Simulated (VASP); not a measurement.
# GaBi in VASP: a series of runs

One slab, GaBi, is run at these levels: LDA, PBE; tasks: work function.

Program: VASP 6.6.1. These are calculated values, not measurements. Logs are shortened: lines on timing, memory, paths and dates and some standing lists are left out, and cuts for length are marked.

## (1) The structure

The cell holds a slab with vacuum, 6 atoms: a = 4.501 Å, b = 4.501 Å, c = 23.269 Å, α = 90.00°, β = 90.00°, γ = 120.00°.

## (2) Work function, LDA

Input file INCAR:

```
SYSTEM = GaBi
PREC = Accurate
ENCUT = 520
EDIFF = 1E-7
ISMEAR = -1
SIGMA = 0.05
LREAL = .FALSE.
LASPH = .TRUE.
NELM = 60
ALGO = Fast
ISIF = 2
LWAVE = .FALSE.
LCHARG = .TRUE.
LDIPOL = .TRUE.
IDIPOL = 3
DIPOL = 0.5 0.5 0.500
LELF = .TRUE.
LVHAR = .TRUE.
LVACPOTAV = .TRUE.
```

Input file KPOINTS:

```
regular mesh
0
G
  5 5 1
  0 0 0
```

Input file POSCAR:

```
GaBi
1.0
    4.5009669468      0.0000000000      0.0000000000
   -2.2504834734      3.8979517175      0.0000000000
    0.0000000000      0.0000000000     23.2688042766
Bi Ga
3 3
Direct
    0.3333333333      0.6666666667      0.3223199573
    0.6666666667      0.3333333333      0.4802577730
    0.0000000000      0.0000000000      0.6381955888
    0.6666666667      0.3333333333      0.3618044112
    0.0000000000      0.0000000000      0.5197422270
    0.3333333333      0.6666666667      0.6776800427
```

Potentials or basis: VASP PAW LDA potentials, release 64 (Bi_d, Ga_d).

On the command line:

```bash
$ cat potpaw_LDA.64/Bi_d/POTCAR potpaw_LDA.64/Ga_d/POTCAR > POTCAR
$ mpirun -np 1 vasp_std > vasp.out
```

OUTCAR:

```text
SYSTEM = GaBi
   PREC = Accurate
   ENCUT = 520
   EDIFF = 1E-7
   ISMEAR = -1
   LREAL = .FALSE.
   LASPH = .TRUE.
   NELM = 60
   ISIF = 2

 ion  position               nearest neighbor table
   1  0.333  0.667  0.322-   4 2.76   4 2.76   4 2.76
   2  0.667  0.333  0.480-   4 2.76   5 2.76   5 2.76   5 2.76
   3  0.000  0.000  0.638-   6 2.76   5 2.76   6 2.76   6 2.76
   4  0.667  0.333  0.362-   1 2.76   1 2.76   2 2.76   1 2.76
   5  0.000  0.000  0.520-   3 2.76   2 2.76   2 2.76   2 2.76
   6  0.333  0.667  0.678-   3 2.76   3 2.76   3 2.76

  LATTYP: Found a hexagonal cell.
 ALAT       =     4.5009669468
 C/A-ratio  =     5.1697345374

  Lattice vectors:

 A1 = (   4.5009669468,   0.0000000000,   0.0000000000)
 A2 = (  -2.2504834734,   3.8979517175,   0.0000000000)
 A3 = (   0.0000000000,   0.0000000000,  23.2688042766)

Analysis of symmetry for initial positions (statically):
=====================================================================
 Subroutine PRICEL returns:
 Original cell was already a primitive cell.

 Routine SETGRP: Setting up the symmetry group for a
 hexagonal supercell.

 Subroutine GETGRP returns: Found  6 space group operations
 (whereof  6 operations were pure point group operations)
 out of a pool of 24 trial point group operations.

The static configuration has the point symmetry C_3v.

Analysis of symmetry for dynamics (positions and initial velocities):
=====================================================================
 Subroutine PRICEL returns:
 Original cell was already a primitive cell.

 Routine SETGRP: Setting up the symmetry group for a
 hexagonal supercell.

 Subroutine GETGRP returns: Found  6 space group operations
 (whereof  6 operations were pure point group operations)
 out of a pool of 24 trial point group operations.

The dynamic configuration has the point symmetry C_3v.

 Subroutine INISYM returns: Found  6 space group operations
 (whereof  6 operations are pure point group operations),
 and found     1 'primitive' translations

----------------------------------------------------------------------------------------

                                     Primitive cell

  volume of cell :     408.2407

  direct lattice vectors                    reciprocal lattice vectors
     4.500966947  0.000000000  0.000000000     0.222174482  0.128272497  0.000000000
    -2.250483473  3.897951717  0.000000000     0.000000000  0.256544994  0.000000000
     0.000000000  0.000000000 23.268804277     0.000000000  0.000000000  0.042975994

  length of vectors
     4.500966947  4.500966947 23.268804277     0.256544994  0.256544994  0.042975994

  position of ions in fractional coordinates (direct lattice)
     0.333333333  0.666666667  0.322319957
     0.666666667  0.333333333  0.480257773
     0.000000000  0.000000000  0.638195589
     0.666666667  0.333333333  0.361804411
     0.000000000  0.000000000  0.519742227
     0.333333333  0.666666667  0.677680043

  ion indices of the primitive-cell ions
   primitive index   ion index
                 1           1
                 2           2
                 3           3
                 4           4
                 5           5
                 6           6

----------------------------------------------------------------------------------------

 KPOINTS: regular mesh

Automatic generation of k-mesh.
 Grid dimensions read from file:
 generate k-points for:    5    5    1

 Generating k-lattice:

  Cartesian coordinates                     Fractional coordinates (reciprocal lattice)
     0.044434896  0.025654499  0.000000000     0.200000000 -0.000000000  0.000000000
     0.000000000  0.051308999  0.000000000     0.000000000  0.200000000  0.000000000
     0.000000000  0.000000000  0.042975994     0.000000000  0.000000000  1.000000000

  Length of vectors
     0.051308999  0.051308999  0.042975994

  Shift w.r.t. Gamma in fractional coordinates (k-lattice)
     0.000000000  0.000000000  0.000000000

 Subroutine IBZKPT returns following result:
 ===========================================

 Found      5 irreducible k-points:

 Following reciprocal coordinates:
            Coordinates               Weight
  0.000000  0.000000  0.000000      1.000000
  0.200000  0.000000  0.000000      6.000000
  0.400000 -0.000000  0.000000      6.000000
  0.200000  0.200000  0.000000      6.000000
  0.400000  0.200000  0.000000      6.000000
   k-points           NKPTS =      5   k-points in BZ     NKDIM =      5   number of bands    NBANDS=     50
   number of dos      NEDOS =    301   number of ions     NIONS =      6
   total plane-waves  NPLWV = 233280
   dimension x,y,z NGX =    36 NGY =   36 NGZ =  180
   dimension x,y,z NGXF=    72 NGYF=   72 NGZF=  360
   ions per type =               3   3
   NGX,Y,Z   is equivalent  to a cutoff of  13.30, 13.30, 12.86 a.u.
   NGXF,Y,Z  is equivalent  to a cutoff of  26.59, 26.59, 25.72 a.u.
 SYSTEM =  GaBi
   PREC   = accura    normal or accurate (medium, high low for compatibility)
   ISTART =      0    job   : 0-new  1-cont  2-samecut
   ICHARG =      2    charge: 1-file 2-atom 10-const
   ISPIN  =      1    spin polarized calculation?
   LNONCOLLINEAR =      F non collinear calculations
   LSORBIT =      F    spin-orbit coupling
   LASPH  =      T    aspherical Exc in radial PAW
   ENCUT  =  520.0 eV  38.22 Ry    6.18 a.u.   8.37  8.37 43.26*2*pi/ulx,y,z
   NELM   =     60;   NELMIN=  2; NELMDL= -5     # of ELM steps
   EDIFF  = 0.1E-06   stopping-criterion for ELM
   LREAL  =      F    real-space projection
   EDIFFG = 0.1E-05   stopping-criterion for IOM
   NSW    =      0    number of steps for IOM
   IBRION =     -1    ionic relax: 0-MD 1-quasi-New 2-CG
   NFREE  =      0    steps in history (QN), initial steepest desc. (CG)
   ISIF   =      2    stress and relaxation
   ISYM   =      2    0-nonsym 1-usesym 2-fastsym
   POTIM  = 0.5000    time-step for ionic-motion
   TEBEG  =    0.0;   TEEND  =   0.0 temperature during run
   PSTRESS=    0.0 pullay stress
   NELECT =      84.0000    total number of electrons
   NUPDOWN=      -1.0000    fix difference up-down
   EMIN   =  10.00;   EMAX   =-10.00  energy-range for DOS
   EFERMI =   0.00;   METHOD = LEGACY
   ISMEAR =    -1;   SIGMA  =   0.05  broadening in eV -4-tet -1-fermi 0-gaus
   EFERMI_NEDOS =   21; number of points for ismear=-14 and -15
   IALGO  =     68    algorithm
   IMIX   =      4    mixing-type and parameters
     AMIX     =   0.40;   BMIX     =  1.00
     AMIX_MAG =   1.60;   BMIX_MAG =  1.00
  volume/ion in A,a.u.               =      68.04       459.16
  Fermi-wavevector in a.u.,A,eV,Ry     =   0.966487  1.826395 12.709151  0.934096
  Thomas-Fermi vector in A             =   2.096292
   LORBIT       =      0    0 simple, 1 ext, 2 COOP (PROOUT), +10 PAW based schemes
   GGA     = CA    functional components
   LHFCALC =     F    Hartree Fock is set to
   AEXX    =    0.0000 exact exchange contribution
   IVDW    =     0    specifies the selected vdW correction
   LEPSILON=     F    determine dielectric tensor
   LRPA    =     F    only Hartree local field effects (RPA)
 non-spin polarized calculation
 RMM-DIIS sequential band-by-band and
  energy-cutoff  :      520.00
  volume of cell :      408.24
 maximum number of plane-waves:     11085
 NGX is ok and might be reduce to    36
   NGX = 17   NGY = 17   NGZ = 87

 dipolmoment           0.000000      0.000000      0.001739 electrons x Angstroem

 number of electron      84.0000002 magnetization

 dipolmoment           0.000000      0.000000     -0.100127 electrons x Angstroem

 Free energy of the ion-electron system (eV)
  ---------------------------------------------------
  ext. energy  EPLUGINS =         0.00000000
  ---------------------------------------------------
  free energy    TOTEN  =       -22.53879515 eV

  energy without entropy =      -22.51760005  energy(sigma->0) =      -22.52819760

 E-fermi :  -0.4234     XC(G=0):  -4.9636

 val. band max:       -0.5746928017   @ k =   0.0000   0.0000   0.0000
 cond. band min:      -0.3521883496   @ k =   0.4000   0.2000   0.0000
 fundamental gap:      0.2225044521
 Fermi energy:        -0.4233823373

 k-point     1 :       0.0000    0.0000    0.0000
  band No.  band energies     occupation
      1     -23.1096      2.00000
      2     -23.0716      2.00000
      3     -23.0716      2.00000
      4     -23.0417      2.00000
      5     -23.0417      2.00000
      6     -22.8453      2.00000
[... 42 lines left out ...]
     49       3.2922      0.00000
     50       3.5100      0.00000

 k-point     2 :       0.2000    0.0000    0.0000
  band No.  band energies     occupation
      1     -23.1076      2.00000
      2     -23.0732      2.00000
      3     -23.0708      2.00000
      4     -23.0420      2.00000
      5     -23.0387      2.00000
      6     -22.8432      2.00000
[... 42 lines left out ...]
     49       3.4237      0.00000
     50       3.6549      0.00000

 k-point     3 :       0.4000   -0.0000    0.0000
  band No.  band energies     occupation
      1     -23.1045      2.00000
      2     -23.0756      2.00000
      3     -23.0697      2.00000
      4     -23.0424      2.00000
      5     -23.0334      2.00000
      6     -22.8406      2.00000
[... 42 lines left out ...]
     49       3.9905      0.00000
     50       4.2986      0.00000

 k-point     4 :       0.2000    0.2000    0.0000
  band No.  band energies     occupation
      1     -23.1049      2.00000
      2     -23.0746      2.00000
      3     -23.0704      2.00000
      4     -23.0414      2.00000
      5     -23.0356      2.00000
      6     -22.8406      2.00000
[... 42 lines left out ...]
     49       3.3581      0.00000
     50       4.0266      0.00000

 k-point     5 :       0.4000    0.2000    0.0000
  band No.  band energies     occupation
      1     -23.1031      2.00000
      2     -23.0752      2.00000
      3     -23.0707      2.00000
      4     -23.0402      2.00000
      5     -23.0344      2.00000
      6     -22.8389      2.00000
[... 42 lines left out ...]
     49       3.8275      0.00000
     50       3.8789      0.00000

------------------------ aborting loop because EDIFF is reached ----------------------------------------

  FORCE on cell =-STRESS in cart. coord.  units (eV):
  Direction    XX          YY          ZZ          XY          YZ          ZX
  --------------------------------------------------------------------------------------
  -------------------------------------------------------------------------------------
  Total       -2.5612331     -2.5612331     -0.7290054      0.0000000     -0.0000000      0.0000000
  in kB      -10.0517884    -10.0517884     -2.8610468      0.0000000     -0.0000000      0.0000000
  external PRESSURE =      -7.6548745 kB  Pullay stress =       0.0000000 kB

 VOLUME and BASIS-vectors are now :
 -----------------------------------------------------------------------------
  energy-cutoff  :      520.00
  volume of cell :      408.24
      direct lattice vectors                 reciprocal lattice vectors
     4.500966947  0.000000000  0.000000000     0.222174482  0.128272497  0.000000000
    -2.250483473  3.897951717  0.000000000     0.000000000  0.256544994  0.000000000
     0.000000000  0.000000000 23.268804277     0.000000000  0.000000000  0.042975994

 POSITION                                       TOTAL-FORCE (eV/Angst)
 -----------------------------------------------------------------------------------
     -0.00000      2.59863      7.50000        -0.000000     -0.000000      0.108321
      2.25048      1.29932     11.17502        -0.000000     -0.000000      0.387498
      0.00000      0.00000     14.85005         0.000000     -0.000000      0.692375
      2.25048      1.29932      8.41876        -0.000000      0.000000     -0.139209
      0.00000      0.00000     12.09378         0.000000     -0.000000     -0.438816
     -0.00000      2.59863     15.76880         0.000000     -0.000000     -0.610170
 -----------------------------------------------------------------------------------
    total drift:                               -0.000001      0.000000      0.000655

  FREE ENERGIE OF THE ION-ELECTRON SYSTEM (eV)
  ---------------------------------------------------
  free  energy   TOTEN  =       -22.5387951543 eV

  energy  without entropy=      -22.5176000547  energy(sigma->0) =      -22.52819760

 vacuum level on the upper side and lower side of the slab         3.489         4.522
```

Wall time 5.8 min (1 thread of AMD EPYC 7R13 (Zen 3), shared host); peak memory 0.39 GiB.

Results:

| Item | Value |
| --- | --- |
| Free energy | -22.5388 eV |
| Largest force | 0.692 eV/Å |
| Band gap on the k mesh | none (metal or under the smearing width) |
| Work function of the upper face | 3.91 eV |
| Work function of the lower face | 4.95 eV |

Forces in eV/Å, atoms in the order of the input:
```
Bi   0.000  0.000  0.108
Bi   0.000  0.000  0.387
Bi   0.000  0.000  0.692
Ga   0.000  0.000 -0.139
Ga   0.000  0.000 -0.439
Ga   0.000  0.000 -0.610
```

Caveat: spin-orbit coupling is left out, which moves the levels of the heavy elements.

## (3) Work function, PBE

Input file INCAR:

```
SYSTEM = GaBi
PREC     = Accurate       ! precision mode
ENCUT    = 520            ! plane-wave cutoff, eV
EDIFF    = 1E-7           ! SCF threshold, eV
ISMEAR   = -1             ! smearing method
SIGMA    = 0.05           ! smearing width, eV
LREAL    = .False.        ! projectors in reciprocal space
LASPH    = .True.         ! aspherical terms in the spheres
NELM     = 100            ! most SCF steps
ALGO     = Normal         ! electronic algorithm
ISIF     = 2              ! what is computed and relaxed
LWAVE    = .False.        ! write WAVECAR
LCHARG   = .False.        ! write CHGCAR
LDIPOL   = .True.       
IDIPOL   = 3            
DIPOL    = 0.5 0.5 0.500
GGA      = PE             ! functional
EFIELD   = -0.3         
LVHAR    = .True.       
LVACPOTAV= .True.
```

Input file KPOINTS:

```
regular mesh
0
Gamma
  7 7 1
  0 0 0
```

POSCAR is that of step 2.

Potentials or basis: VASP PAW PBE potentials, release 64 (Bi_d, Ga_d).

On the command line:

```bash
$ cat potpaw_PBE.64/Bi_d/POTCAR potpaw_PBE.64/Ga_d/POTCAR > POTCAR
$ mpirun -np 1 vasp_std > vasp.out
```

OUTCAR:

```text
SYSTEM = GaBi
   PREC = Accurate
   ENCUT = 520
   EDIFF = 1E-7
   ISMEAR = -1
   LREAL = .False.
   LASPH = .True.
   NELM = 100
   ISIF = 2
   GGA = PE

 ion  position               nearest neighbor table
   1  0.333  0.667  0.322-   4 2.76   4 2.76   4 2.76
   2  0.667  0.333  0.480-   4 2.76   5 2.76   5 2.76   5 2.76
   3  0.000  0.000  0.638-   6 2.76   5 2.76   6 2.76   6 2.76
   4  0.667  0.333  0.362-   1 2.76   1 2.76   2 2.76   1 2.76
   5  0.000  0.000  0.520-   3 2.76   2 2.76   2 2.76   2 2.76
[... 617 lines left out ...]
  -------------------------------------------------------------------------------------
  Total        1.3536974      1.3536974      2.4364823      0.0000000      0.0000000      0.0000000
  in kB        5.3127066      5.3127066      9.5621927      0.0000000      0.0000000      0.0000000
  external PRESSURE =       6.7292020 kB  Pullay stress =       0.0000000 kB

 VOLUME and BASIS-vectors are now :
 -----------------------------------------------------------------------------
  energy-cutoff  :      520.00
  volume of cell :      408.24
      direct lattice vectors                 reciprocal lattice vectors
     4.500966947  0.000000000  0.000000000     0.222174482  0.128272497  0.000000000
    -2.250483473  3.897951717  0.000000000     0.000000000  0.256544994  0.000000000
     0.000000000  0.000000000 23.268804277     0.000000000  0.000000000  0.042975994

 POSITION                                       TOTAL-FORCE (eV/Angst)
 -----------------------------------------------------------------------------------
     -0.00000      2.59863      7.50000        -0.000000     -0.000000     -0.264081
      2.25048      1.29932     11.17502         0.000000     -0.000000      0.347236
      0.00000      0.00000     14.85005        -0.000000     -0.000000      0.672803
      2.25048      1.29932      8.41876         0.000000     -0.000000     -0.157755
      0.00000      0.00000     12.09378        -0.000000      0.000000     -0.394034
     -0.00000      2.59863     15.76880        -0.000000     -0.000000     -0.204167
 -----------------------------------------------------------------------------------
    total drift:                               -0.000003      0.000001      0.000608

  FREE ENERGIE OF THE ION-ELECTRON SYSTEM (eV)
  ---------------------------------------------------
  free  energy   TOTEN  =       -19.1819357142 eV

  energy  without entropy=      -19.1575482600  energy(sigma->0) =      -19.16974199
```

stdout:

```text
POSCAR found type information on POSCAR BiGa
 POSCAR found :  2 types and       6 ions
 scaLAPACK will be used
 LDA part: xc-table for (Slater+PW92), standard interpolation
 POSCAR, INCAR and KPOINTS ok, starting setup
 FFT: planning ... GRIDC
[... 28 lines left out ...]
|                                                                             |
|     Did not find any points to average over, which means that no vacuum     |
|     field-free region was found. Please increase the size of  your cell     |
|     in the dimension of the dipole correction to obtain accurate            |
|     workfunction values.                                                    |
|                                                                             |
 -----------------------------------------------------------------------------
```

Run time: 6.7 min. Hardware: 1 thread of Intel Xeon Platinum 8375C at 2.90GHz (Ice Lake), shared host; peak memory 0.57 GiB.

Results:

```
Free energy            : -19.1819 eV
Largest force          : 0.673 eV/Å
Band gap on the k mesh : none (metal or under the smearing width)
```

Forces in eV/Å, atoms in the order of the input:
```
Bi   0.000  0.000 -0.264
Bi   0.000  0.000  0.347
Bi   0.000  0.000  0.673
Ga   0.000  0.000 -0.158
Ga   0.000  0.000 -0.394
Ga   0.000  0.000 -0.204
```

Caveat: spin-orbit coupling is left out, which moves the levels of the heavy elements.

[end of part 1 of 2]
